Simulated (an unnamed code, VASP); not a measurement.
# Cross-check of AlP between VASP and the unnamed code

One calculation is typed for both programs; each brings its own data sets. How far apart do they land? The cell is taken from a series of runs on this material, whose earlier steps may have relaxed, scaled, displaced or heated it; both programs get it as it stands.

Calculated with the unnamed code; plane waves, with VASP 6.6.1 beside it; PBEsol.

### 1. Starting point

Symmetry: F-43m, No. 216, cubic system. Conventional cell: a = 5.451 Å, b = 5.451 Å, c = 5.451 Å, α = 90.00°, β = 90.00°, γ = 90.00°. Nearest to Al lie 4 P at 2.36 Å. Nearest to P lie 4 Al at 2.36 Å. Farther neighbours are not listed.

### 2. The unnamed code: zone-centre phonons, PBEsol

The unnamed code runs on its default PAW (the set named soft_2) files.

Second derivatives magnify differences that forces hide, and they need a tight electronic threshold.

The input, input.yaml:

```yaml
crystal:
  lattice:
    - [0.0, 2.7255, 2.7255]
    - [2.7255, 0.0, 2.7255]
    - [2.7255, 2.7255, 0.0]
  atoms:
    - { symbol: Al, position: [0.0, 0.0, 0.0] }
    - { symbol: P, position: [0.75, 0.75, 0.75] }
kpoints:
  mp_grid: { grid: [8, 8, 8] }
hamiltonian:
  xc: pbesol
scf:
  occupations: { method: fixed }
output:
  eigenvalues: true
phonons:
  method: dfpt
  dielectric: true
  rigid_motions: translations
```

Started as:

```console
$ dft run input.yaml --threads 4 --pin off --max-ram 9216MiB --backend cpu --events-out ev --progress --plain --runs-dir out
```

Numbers of over 12 decimals in the logs are rounded to 6 here.

What it wrote:

```text
Engine: dft, aarch64-unknown-linux-gnu
Pseudopotentials: kind: paw
Pseudopotential: Al, paw, valence charge 3, recommended cutoff 420 eV (normal), Al.paw
Pseudopotential: P, paw, valence charge 5, recommended cutoff 420 eV (normal), P.paw
Functional definition: PBEsol
  exchange = pbesol_x
  correlation = pbesol_c
Crystal: 2 atoms, lattice volume = 40.492 Å³
Basis set: ecut = 420 eV, 749 PW (Γ), exchange–correlation on 54×54×54 points (8 copies of the dense FFT grid, shifted against one another)
Bands: 8, of which v1, the nominal top of the filled ones, is band 4 counted from 1 (3 counted from 0)
Symmetry: 24 space group operations
k-points: 95 of 512 (irreducible under 4 space group operations, time reversal used)
Non-local potential: Al, projectors of the file, l = 0: 2, l = 1: 2, l = 2: 1
Non-local potential: P, projectors of the file, l = 0: 2, l = 1: 2, l = 2: 2
PAW form: soft (Blöchl's): semilocal exchange-correlation on the pseudo side does not see the compensation charge
PAW frozen core: Al, regenerated for the run's functional, and the local potential with it (the file was generated under x = pbe(κ = 0.804, μ = 0.219515), c = pbe(β = 0.066725))
PAW frozen core: P, regenerated for the run's functional, and the local potential with it (the file was generated under x = pbe(κ = 0.804, μ = 0.219515), c = pbe(β = 0.066725))
PAW one-centre angular grid: Al, 110 points (default); XC on 64 Gauss nodes
PAW one-centre angular grid: P, 110 points (default); XC on 64 Gauss nodes
Initial density: superposition of atomic densities (neutral atoms: chi_scale 0, normalization atom), corrected by the library's trained network
Initial wavefunctions: pseudopotential atomic-orbital guess
Functional: x = pbesol(κ = 0.804, μ = 0.123457), c = pbesol(β = 0.046)
SCF iter   1: F=—  HF=-1265.735707 eV  |F-HF|=—  |Δ(HF+E_count)|=         —  Δρ=3.55e-3  dr2=9.05e-3  ethr=1.77e-3  ⟨swp⟩=5.4  Hψ=5557  notcnv=0  defer=176
preconditioner: auto → none  [insulator: Δε(μ)=1.374 eV  Ē_g=9.917 eV  n_scr=8 (ndim 8)  ℏωp=16.5 eV  f_vac=0.000  ε∞_Penn≈3.8]
SCF iter   2: F=—  HF=-1265.733160 eV  |F-HF|=—  |Δ(HF+E_count)|=   2.55e-3  Δρ=1.04e-3  dr2=4.40e-4  ethr=1.13e-4  ⟨swp⟩=3.0  Hψ=1999  notcnv=0  defer=180
SCF iter   3: F=—  HF=-1265.733175 eV  |F-HF|=—  |Δ(HF+E_count)|=   1.52e-5  Δρ=3.93e-4  dr2=5.72e-5  ethr=5.50e-6  ⟨swp⟩=2.7  Hψ=1126  notcnv=0  defer=183
SCF iter   4: F=—  HF=-1265.733188 eV  |F-HF|=—  |Δ(HF+E_count)|=   1.32e-5  Δρ=5.21e-5  dr2=6.42e-7  ethr=7.15e-7  ⟨swp⟩=2.1  Hψ=1071  notcnv=0  defer=167
SCF iter   5: F=—  HF=-1265.733188 eV  |F-HF|=—  |Δ(HF+E_count)|=   4.21e-7  Δρ=3.71e-6  dr2=3.58e-9  ethr=8.03e-9  ⟨swp⟩=2.6  Hψ=1118  notcnv=0  defer=159
SCF iter   6: F=-1265.733188 eV  HF=-1265.733188 eV  |F-HF|=2.73e-12  |Δ(HF+E_count)|=   4.75e-9  Δρ=3.88e-7  dr2=3.56e-11  ethr=1.25e-12  ⟨swp⟩=11.7  Hψ=6446  notcnv=0
SCF 1 converged in 6 iterations: F = -1265.733188 eV  dr2 = 3.56e-11
  greatest PAW one-centre occupation: 0.778 electrons in one spin orbital (limit 2), on the P atom at site 1 (counted from 0), in its partial waves of l = 0
DFPT response loops at Γ: preconditioner auto → none (the input reference at scf.mixing.eps_inf says where Resta's filter doesn't serve); β = 0.50; Broyden in place of MSR1
── the response to a field inside a basis, on 8×8×8 k-points: an SCF that follows is theirs, and a resumed run solves both again ──
Bands: 5, of which v1, the nominal top of the filled ones, is band 4 counted from 1 (3 counted from 0)
k-points: 60 of 512 (irreducible under 6 space group operations, time reversal used)
Initial density: handed on by an earlier stage of this run
Initial wavefunctions: pseudopotential atomic-orbital guess (no wavefunctions were taken with the density)
Eigensolver: Dense (60 Hₖ)
SCF iter   1: F=—  HF=-1265.734026 eV  |F-HF|=—  |Δ(HF+E_count)|=         —  Δρ=6.60e-5  dr2=1.40e-6  ethr=1.00e-1
preconditioner: auto → none  [insulator: Δε(μ)=1.638 eV  Ē_g=7.765 eV  n_scr=8 (ndim 8)  ℏωp=16.5 eV  f_vac=0.000  ε∞_Penn≈5.5]
SCF iter   2: F=-1265.734026 eV  HF=-1265.734026 eV  |F-HF|=1.30e-7  |Δ(HF+E_count)|=   1.85e-8  Δρ=3.06e-5  dr2=9.53e-8  ethr=1.75e-8
SCF 1 converged in 2 iterations: F = -1265.734026 eV  dr2 = 9.53e-8
DFPT response loops at Γ: mixed as the last ones told, above
WARN: field response: ε∞ stands inside a basis, on 8×8×8 points; the force constants stand on the 8×8×8 k-mesh, whose period is 13.33 times the interband length at k = (0.0000, 0.0000, 0.0000), direct gap 3.239 eV, under 14: take them and everything formed from them as unconverged, and compare with a denser kpoints.mp_grid
SCF converged after 6 iterations
Free energy (F): -1265.733188 eV
Harris-Foulkes:  -1265.733188 eV  (|F-HF|=2.73e-12)
Internal energy: -1265.733188 eV  (E = F + TS)
E sigma→0 (E₀):  -1265.733188 eV
Fermi energy:    5.040028 eV
--- Per-component energies (eV) ---
  E_band       = 4.523952
  E_kinetic    = 93.846101
  E_local      = -81.699272  (includes V_loc(G=0)·N_el)
  E_nonlocal   = 44.960707
  E_hartree    = 24.500084
  E_xc         = -100.624738
  E_vxc        = -90.119349  (∫ρ·V_xc dr)
  E_paw        = -1009.107390  (= ΣΔE_a)
  E_vpaw       = -11.464381  (= ΣTr[D̂ρ^β])
  E_aug_tail   = 0.000001  (compensation charges beyond the density's cutoff)
  E_ewald      = -237.673915
  E_core_change = 0.065235  (= ΣΔE_core)
  E_smearing   = -0.000000  (= −TS)
  E_closure    = 0.000000  (closes the sum)
  Σ components = -1265.733188   (vs F -1265.733188, Δ=0.00e0)
--- Band table (eV; the first three rows and the last of 95) ---
  k-point 0: bands = ["-6.5107", "5.0400", "5.0400", "5.0400", "8.2788", "9.5509", "9.5509", "9.5509"]
  k-point 1: bands = ["-6.3363", "3.7975", "4.8898", "4.8898", "8.6944", "9.8361", "9.8361", "10.0785"]
  k-point 2: bands = ["-5.8448", "1.8267", "4.5928", "4.5928", "8.3031", "10.1335", "10.1335", "11.9074"]
  k-point 94: bands = ["-4.0770", "0.0910", "1.8018", "2.1645", "9.2547", "10.9622", "11.0723", "11.3463"]
--- Phonons (Γ-DFPT): 2 representative perturbations + reference, on 95 of 512 k-points (Σ response iterations 6) ---
  k mesh reduced under 4 symmetry operations, with k and −k counted as one. Each operation leaves every solved perturbation unchanged. A smaller set is not considered because the run solves the response to a homogeneous field
  ASR residual: 3.720e-4 → 0.000e0 eV/Å²; symmetrization residual: 3.038e-9 eV/Å²
  ASR residual per site (eV/Å²): 2.90e-5 3.72e-4
  Γ frequencies (cm⁻¹): 0.00 0.00 0.00 439.81 439.81 439.81
  ε∞ (high-frequency dielectric tensor):
        8.290196     0.000000     0.000000
        0.000000     8.290196     0.000000
        0.000000     0.000000     8.290196
  ε⁰ (static dielectric tensor: ions relaxed, cell fixed):
       10.452128     0.000000     0.000000
        0.000000    10.452128     0.000000
        0.000000     0.000000    10.452128
  ε⁰ − ε∞ (ionic part):
        2.161932    -0.000000     0.000000
       -0.000000     2.161932     0.000000
        0.000000     0.000000     2.161932
  softest optical mode at Γ: 439.81 cm⁻¹; the repairs (sum rule, projections) moved no ω² at Γ by more than (1.81 cm⁻¹)²
  Born effective charges Z* (e; rows j = field, columns β = displacement):
    site 0:
         2.22765    0.00000   -0.00000
        -0.00000    2.22765    0.00000
         0.00000    0.00000    2.22765
    site 1:
        -2.22765   -0.00000    0.00000
         0.00000   -2.22765   -0.00000
        -0.00000   -0.00000   -2.22765
  Z* charge neutrality: 1.621e-4 e pre-enforcement
  solved inside a basis spanned on kpoints, on 8×8×8 k-points, its susceptibility summed on 12×12×12: ε∞ is read to err by 2.2e-2, Z* by 7.5e-3 e (field_mesh: kpoints solves on kpoints); Z* is corrected for what the basis lacks
  optical modes at Γ without the LO–TO term, one row a degenerate level:
      ω (cm⁻¹)  modes    IR ((D/Å)²/amu)
        439.81      3            23.8182
  optical modes at Γ + LO–TO along q̂ = [1.0000, 0.0000, 0.0000]:
      ω (cm⁻¹)  modes    IR ((D/Å)²/amu)
        439.81      2            15.8788
        493.84      1             7.9394
  optical modes at Γ + LO–TO along q̂ = [0.0000, 1.0000, 0.0000]:
      ω (cm⁻¹)  modes    IR ((D/Å)²/amu)
        439.81      2            15.8788
        493.84      1             7.9394
  optical modes at Γ + LO–TO along q̂ = [0.0000, 0.0000, 1.0000]:
      ω (cm⁻¹)  modes    IR ((D/Å)²/amu)
        439.81      2            15.8788
        493.84      1             7.9394
```

It took 6.3 s on 4 threads of Arm Neoverse V2, shared host; peak memory 0.41 GiB.

The column dr2 measures how far the density is from self-consistency, as an energy; F and HF (Harris–Foulkes) agree once it is small.

(Continued in part 2 of 2.)

[Lines on the potential files, build, host, timing and source positions are cut from VASP's logs without a mark.]

[Logs are printed without paths, hosts, clocks, repeated set-up lines and the standing remarks that a program may print on its own settings, such as how far it seeks lower states.]

[Hosts, paths, dates, database ids (printed as entryN), source tags and the programs' standing remarks are cut or masked in the printed files.]

[VASP runs that did not converge can be left out without a line of their own.]
